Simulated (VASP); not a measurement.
# K3P3F17 (a cell with a defect) in VASP: single point with PBEsol

Aim: the single point of K3P3F17 (a cell with a defect) with PBEsol.

All numbers are computed with VASP 6.6.1; they aren't measurements. Logs are shortened: lines on timing, memory, paths and dates and some standing lists are left out, and cuts for length are marked.

### 1 The cell of the first run

The cell holds a defect, 23 atoms: a = 7.306 Å, b = 7.306 Å, c = 7.076 Å, α = 90.00°, β = 90.00°, γ = 120.00°.

### 2 Single point, PBEsol, collinear spin

INCAR reads:

```
ALGO     = Normal         # electronic algorithm
EDIFF    = 1E-6           # SCF threshold, eV
ENCUT    = 520            # plane-wave cutoff, eV
GGA      = PS             # functional
ISIF     = 2              # what is computed and relaxed
ISMEAR   = -1             # smearing method
ISPIN    = 2              # spin polarisation
LASPH    = T              # aspherical terms in the spheres
LCHARG   = F              # write CHGCAR
LORBIT   = 11             # projections on sites
LREAL    = Auto         
LWAVE    = F              # write WAVECAR
MAGMOM   = 0.01 0.03 0.01 0 0.11 0.01 0 0 0 0 0 0 0.02 0 0.07 0 0 0.04 0.01 0 0.01 0 0 # initial moments
NBANDS   = 102            # bands
NELM     = 150            # most SCF steps
NUPDOWN  = 1.0            # fixed moment
PREC     = Accurate       # precision mode
SIGMA    = 0.01           # smearing width, eV
```

KPOINTS reads:

```
k-points
0
Gamma
  1 1 1
```

POSCAR reads:

```
K3P3F17
1.0
    7.3058856100      0.0000000000      0.0000000000
   -3.6529428000      6.3270825300      0.0000000000
    0.0000000000      0.0000000000      7.0760870700
K P F
3 3 17
Direct
   -0.0071558200      0.0132273630      0.4954931932
    0.3348778617      0.6765292113      0.1633463846
    0.6846764253      0.3214218022      0.8345972651
   -0.0018447413     -0.0044635735     -0.0038082491
    0.3384464942      0.6536902548      0.6648702004
    0.6666429729      0.3364781070      0.3340347827
    0.1301254100      0.9244783345      0.1342684587
    0.7949290556      0.2572627594      0.4679253341
    0.0669315246      0.2024329212      0.1278440268
    0.4046436010      0.8900391504      0.7948566537
    0.7426006672      0.5412076211      0.4702902681
    0.2062271783      0.1301998376      0.8650987929
    0.5439213532      0.7954243362      0.5169719282
    0.8765578301      0.4688510466      0.2041201989
    0.2391021781      0.4515267957      0.5055579129
    0.5930018497      0.1314393714      0.1981157355
    0.9275954940      0.7875804393      0.8645009788
    0.2158517033      0.7603652692      0.5755271099
    0.5392014096      0.4148322916      0.1992203997
    0.8637319270      0.0646987422      0.8583684309
    0.1339604366      0.5110183024      0.8142334161
    0.4581913003      0.2042703030      0.4642924822
    0.7886255792      0.8615084177      0.1267258035
```

Potentials or basis: VASP PAW PBE potentials, release 64 (K_sv, P, F).

The run is started by

```bash
cat potpaw_PBE.64/K_sv/POTCAR potpaw_PBE.64/P/POTCAR potpaw_PBE.64/F/POTCAR > POTCAR
mpirun -np 1 vasp_gam > vasp.out
```

OUTCAR:

```text
EDIFF = 1E-6
   ENCUT = 520
   GGA = PS
   ISIF = 2
   ISMEAR = -1
   ISPIN = 2
   LASPH = T
   LORBIT = 11
   LREAL = Auto
   NELM = 150
   NUPDOWN = 1.0
   PREC = Accurate

 ion  position               nearest neighbor table
   1  0.993  0.013  0.495-  15 2.78   8 2.81  20 2.82  13 2.84
   2  0.335  0.677  0.163-  15 2.81  21 2.82  13 2.83
   3  0.685  0.321  0.835-  20 2.78  10 2.78   8 2.82  16 2.84  21 2.86
   4  0.998  0.996  0.996-  12 1.63   9 1.63   7 1.63  23 1.63  17 1.63  20 1.63
   5  0.338  0.654  0.665-  18 1.58  13 1.69  21 1.70  15 1.71  10 1.80
   6  0.667  0.336  0.334-  22 1.62  19 1.62  11 1.63  14 1.63  16 1.63   8 1.63
   7  0.130  0.924  0.134-   4 1.63
   8  0.795  0.257  0.468-   6 1.63   1 2.81   3 2.82
   9  0.067  0.202  0.128-   4 1.63
  10  0.405  0.890  0.795-   5 1.80   3 2.78
  11  0.743  0.541  0.470-   6 1.63
  12  0.206  0.130  0.865-   4 1.63
  13  0.544  0.795  0.517-   5 1.69   2 2.83   1 2.84
  14  0.877  0.469  0.204-   6 1.63
  15  0.239  0.452  0.506-   5 1.71   1 2.78   2 2.81
  16  0.593  0.131  0.198-   6 1.63   3 2.84
  17  0.928  0.788  0.865-   4 1.63
  18  0.216  0.760  0.576-   5 1.58
  19  0.539  0.415  0.199-   6 1.62
  20  0.864  0.065  0.858-   4 1.63   3 2.78   1 2.82
  21  0.134  0.511  0.814-   5 1.70   2 2.82   3 2.86
  22  0.458  0.204  0.464-   6 1.62
  23  0.789  0.862  0.127-   4 1.63

  LATTYP: Found a hexagonal cell.
 ALAT       =     7.3058856100
 C/A-ratio  =     0.9685461076

  Lattice vectors:

 A1 = (   7.3058856100,   0.0000000000,   0.0000000000)
 A2 = (  -3.6529428000,   6.3270825300,   0.0000000000)
 A3 = (   0.0000000000,   0.0000000000,   7.0760870700)

Analysis of symmetry for initial positions (statically):
=====================================================================
 Subroutine PRICEL returns:
 Original cell was already a primitive cell.

 Routine SETGRP: Setting up the symmetry group for a
 hexagonal supercell.

 Subroutine GETGRP returns: Found  1 space group operations
 (whereof  1 operations were pure point group operations)
 out of a pool of 24 trial point group operations.

The static configuration has the point symmetry C_1 .

Analysis of symmetry for dynamics (positions and initial velocities):
=====================================================================
 Subroutine PRICEL returns:
 Original cell was already a primitive cell.

 Routine SETGRP: Setting up the symmetry group for a
 hexagonal supercell.

 Subroutine GETGRP returns: Found  1 space group operations
 (whereof  1 operations were pure point group operations)
 out of a pool of 24 trial point group operations.

The dynamic configuration has the point symmetry C_1 .

Analysis of structural, dynamic, and magnetic symmetry:
=====================================================================
 Subroutine PRICEL returns:
 Original cell was already a primitive cell.

 Routine SETGRP: Setting up the symmetry group for a
 hexagonal supercell.

 Subroutine GETGRP returns: Found  1 space group operations
 (whereof  1 operations were pure point group operations)
 out of a pool of 24 trial point group operations.

The overall configuration has the point symmetry C_1 .

 Subroutine INISYM returns: Found  1 space group operations
 (whereof  1 operations are pure point group operations),
 and found     1 'primitive' translations

----------------------------------------------------------------------------------------

                                     Primitive cell

  volume of cell :     327.0917

  direct lattice vectors                    reciprocal lattice vectors
     7.305885610  0.000000000  0.000000000     0.136875945  0.079025364  0.000000000
    -3.652942800  6.327082530  0.000000000     0.000000000  0.158050728  0.000000000
     0.000000000  0.000000000  7.076087070     0.000000000  0.000000000  0.141321042
[... 78 lines left out ...]

 Found      1 irreducible k-points:

 Following reciprocal coordinates:
            Coordinates               Weight
  0.000000  0.000000  0.000000      1.000000
   k-points           NKPTS =      1   k-points in BZ     NKDIM =      1   number of bands    NBANDS=    102
   number of dos      NEDOS =    301   number of ions     NIONS =     23
   total plane-waves  NPLWV = 157464
   dimension x,y,z NGX =    54 NGY =   54 NGZ =   54
   dimension x,y,z NGXF=   108 NGYF=  108 NGZF=  108
   ions per type =               3   3  17
   NGX,Y,Z   is equivalent  to a cutoff of  12.29, 12.29, 12.69 a.u.
   NGXF,Y,Z  is equivalent  to a cutoff of  24.58, 24.58, 25.37 a.u.
 SYSTEM =  unknown system
   PREC   = accura    normal or accurate (medium, high low for compatibility)
   ISTART =      0    job   : 0-new  1-cont  2-samecut
   ICHARG =      2    charge: 1-file 2-atom 10-const
   ISPIN  =      2    spin polarized calculation?
   LNONCOLLINEAR =      F non collinear calculations
   LSORBIT =      F    spin-orbit coupling
   LASPH  =      T    aspherical Exc in radial PAW
   ENCUT  =  520.0 eV  38.22 Ry    6.18 a.u.  13.58 13.58 13.16*2*pi/ulx,y,z
   NELM   =    150;   NELMIN=  2; NELMDL= -5     # of ELM steps
   EDIFF  = 0.1E-05   stopping-criterion for ELM
   LREAL  =      T    real-space projection
   EDIFFG = 0.1E-04   stopping-criterion for IOM
   NSW    =      0    number of steps for IOM
   IBRION =     -1    ionic relax: 0-MD 1-quasi-New 2-CG
   NFREE  =      0    steps in history (QN), initial steepest desc. (CG)
   ISIF   =      2    stress and relaxation
   ISYM   =      2    0-nonsym 1-usesym 2-fastsym
   POTIM  = 0.5000    time-step for ionic-motion
   TEBEG  =    0.0;   TEEND  =   0.0 temperature during run
   PSTRESS=    0.0 pullay stress
   NELECT =     161.0000    total number of electrons
   NUPDOWN=       1.0000    fix difference up-down
   EMIN   =  10.00;   EMAX   =-10.00  energy-range for DOS
   EFERMI =   0.00;   METHOD = LEGACY
   ISMEAR =    -1;   SIGMA  =   0.01  broadening in eV -4-tet -1-fermi 0-gaus
   EFERMI_NEDOS =   21; number of points for ismear=-14 and -15
   IALGO  =     38    algorithm
   IMIX   =      4    mixing-type and parameters
     AMIX     =   0.40;   BMIX     =  1.00
     AMIX_MAG =   1.60;   BMIX_MAG =  1.00
  volume/ion in A,a.u.               =      14.22        95.97
  Fermi-wavevector in a.u.,A,eV,Ry     =   1.292588  2.442638 22.732409  1.670785
  Thomas-Fermi vector in A             =   2.424287
   LORBIT       =     11    0 simple, 1 ext, 2 COOP (PROOUT), +10 PAW based schemes
   GGA     = PS    functional components
   LHFCALC =     F    Hartree Fock is set to
   AEXX    =    0.0000 exact exchange contribution
   IVDW    =     0    specifies the selected vdW correction
   LEPSILON=     F    determine dielectric tensor
   LRPA    =     F    only Hartree local field effects (RPA)
 spin polarized calculation
  energy-cutoff  :      520.00
  volume of cell :      327.09
 maximum number of plane-waves:      4403
 NGX is ok and might be reduce to    54
   NGX = 27   NGY = 27   NGZ = 27

 number of electron     161.0000041 magnetization       0.9999940

 Free energy of the ion-electron system (eV)
  ---------------------------------------------------
  ext. energy  EPLUGINS =         0.00000000
  ---------------------------------------------------
  free energy    TOTEN  =      -115.46037035 eV

  energy without entropy =     -115.46037035  energy(sigma->0) =     -115.46037035

 E-fermi :  -1.2347     XC(G=0):  -8.8660

 val. band max:       -0.0132637894   @ k =   0.0000   0.0000   0.0000
 cond. band min:       1.5546757307   @ k =   0.0000   0.0000   0.0000
 fundamental gap:      1.5679395201
 Fermi energy:         0.3056274352

 spin component 1

 k-point     1 :       0.0000    0.0000    0.0000
  band No.  band energies     occupation
      1     -28.0484      1.00000
      2     -28.0314      1.00000
      3     -27.9818      1.00000
      4     -26.1162      1.00000
      5     -26.0643      1.00000
      6     -25.2135      1.00000
[... 84 lines left out ...]
     91       9.0090      0.00000
     92       9.0454      0.00000
 Fermi energy:        -1.2346804418

 spin component 2

 k-point     1 :       0.0000    0.0000    0.0000
  band No.  band energies     occupation
      1     -28.0474      1.00000
      2     -28.0299      1.00000
      3     -27.9814      1.00000
      4     -26.1156      1.00000
      5     -26.0637      1.00000
      6     -25.1232      1.00000
[... 84 lines left out ...]
     91       9.0219      0.00000
     92       9.0699      0.00000
 [bands above 92 left out]

------------------------ aborting loop because EDIFF is reached ----------------------------------------

  FORCE on cell =-STRESS in cart. coord.  units (eV):
  Direction    XX          YY          ZZ          XY          YZ          ZX
  --------------------------------------------------------------------------------------
  -------------------------------------------------------------------------------------
  Total        0.8721036     -3.5914014      2.9537846      1.3343234      0.5791238      3.3332941
  in kB        4.2717825    -17.5915859     14.4683787      6.5358511      2.8366936     16.3273116
  external PRESSURE =       0.3828584 kB  Pullay stress =       0.0000000 kB

 VOLUME and BASIS-vectors are now :
 -----------------------------------------------------------------------------
  energy-cutoff  :      520.00
  volume of cell :      327.09
      direct lattice vectors                 reciprocal lattice vectors
     7.305885610  0.000000000  0.000000000     0.136875945  0.079025364  0.000000000
    -3.652942800  6.327082530  0.000000000     0.000000000  0.158050728  0.000000000
     0.000000000  0.000000000  7.076087070     0.000000000  0.000000000  0.141321042

 POSITION                                       TOTAL-FORCE (eV/Angst)
 -----------------------------------------------------------------------------------
      7.20529      0.08369      3.50615         0.099487     -0.088484     -0.006961
     -0.02474      4.28046      1.15585        -0.055917      0.070059     -0.009155
      3.82803      2.03366      5.90568        -0.013561     -0.108663     -0.000742
      3.65577      6.29884      7.04914         0.124556     -0.078741     -0.001798
      0.08476      4.13595      4.70468        -1.775565      1.970349     -0.306895
      3.64128      2.12892      2.36366         0.025823     -0.029381     -0.000818
[... 15 lines left out ...]
      2.60131      1.29244      3.28537        -0.096241     -0.024081      0.064841
      2.61457      5.45083      0.89672        -0.047714     -0.021524      0.070566
 -----------------------------------------------------------------------------------
    total drift:                                0.004837      0.007068      0.001247

  FREE ENERGIE OF THE ION-ELECTRON SYSTEM (eV)
  ---------------------------------------------------
  free  energy   TOTEN  =      -115.4603703497 eV

  energy  without entropy=     -115.4603703497  energy(sigma->0) =     -115.46037035

 total charge

# of ion       s       p       d       tot
------------------------------------------
    1        1.947   5.576   0.013   7.536
    2        1.947   5.573   0.013   7.534
    3        1.948   5.574   0.013   7.535
    4        0.829   1.301   0.000   2.129
    5        0.945   1.175   0.000   2.120
    6        0.829   1.307   0.000   2.136
[... 15 lines left out ...]
   22        1.744   4.400   0.000   6.144
   23        1.744   4.399   0.000   6.143
--------------------------------------------------
tot         38.104  95.099   0.040 133.243

 magnetization (x)

# of ion       s       p       d       tot
------------------------------------------
    1        0.000  -0.000   0.000   0.000
    2        0.001  -0.000   0.000   0.001
    3        0.001  -0.000   0.000   0.001
    4        0.001   0.000   0.000   0.001
    5        0.144   0.141   0.000   0.285
    6        0.000   0.000   0.000   0.000
[... 15 lines left out ...]
   22        0.000   0.000   0.000   0.000
   23        0.000   0.000   0.000   0.000
--------------------------------------------------
tot          0.164   0.474   0.000   0.639
```

It took 2.2 min on 1 thread of Intel Xeon Platinum 8124M at 3.00GHz (Skylake/Cascade Lake), shared host; peak memory 0.5 GiB.

Results:

```
Free energy                                           : -115.4604 eV
Pressure                                              : 0.0 GPa
Largest force                                         : 4.010 eV/Å
Net moment                                            : 1.00 μB per cell
Site moments                                          : K +0.00; P +0.00, +0.28 (each value once); F +0.00, +0.09, +0.07, -0.00, +0.10 (each value once) μB
Valence electrons inside the program's atomic spheres : K 7.54, 7.53 (each value once); P 2.13, 2.12, 2.14; F 6.14, 6.15, 6.08, 6.10, 6.09, 6.17 (each value once)
```

Forces on the atoms (eV/Å):
```
K    0.099 -0.088 -0.007
K   -0.056  0.070 -0.009
K   -0.014 -0.109 -0.001
P    0.125 -0.079 -0.002
P   -1.776  1.970 -0.307
P    0.026 -0.029 -0.001
F   -0.030  0.014  0.009
F    0.108 -0.053  0.093
F   -0.038  0.042  0.050
F    2.600 -0.416  2.283
F   -0.058  0.095  0.084
F   -0.011  0.049 -0.056
F    0.089 -0.480  0.451
F    0.077  0.058 -0.091
F    0.167  0.745  0.902
F    0.023 -0.096 -0.062
F   -0.045 -0.009 -0.023
F   -1.682 -1.836 -3.143
F   -0.125  0.064 -0.098
F   -0.011  0.025 -0.042
F    0.677  0.109 -0.167
F   -0.096 -0.024  0.065
F   -0.048 -0.022  0.071
```

Stress tensor (GPa, compression positive):
```
 0.43  0.65  1.63
 0.65 -1.76  0.28
 1.63  0.28  1.45
```

Caveat: the k points lie up to 0.99 Å⁻¹ apart; the PAW data sets were made with another functional, which shifts forces and pressure a little; the total moment is fixed, so each spin has its own Fermi level.
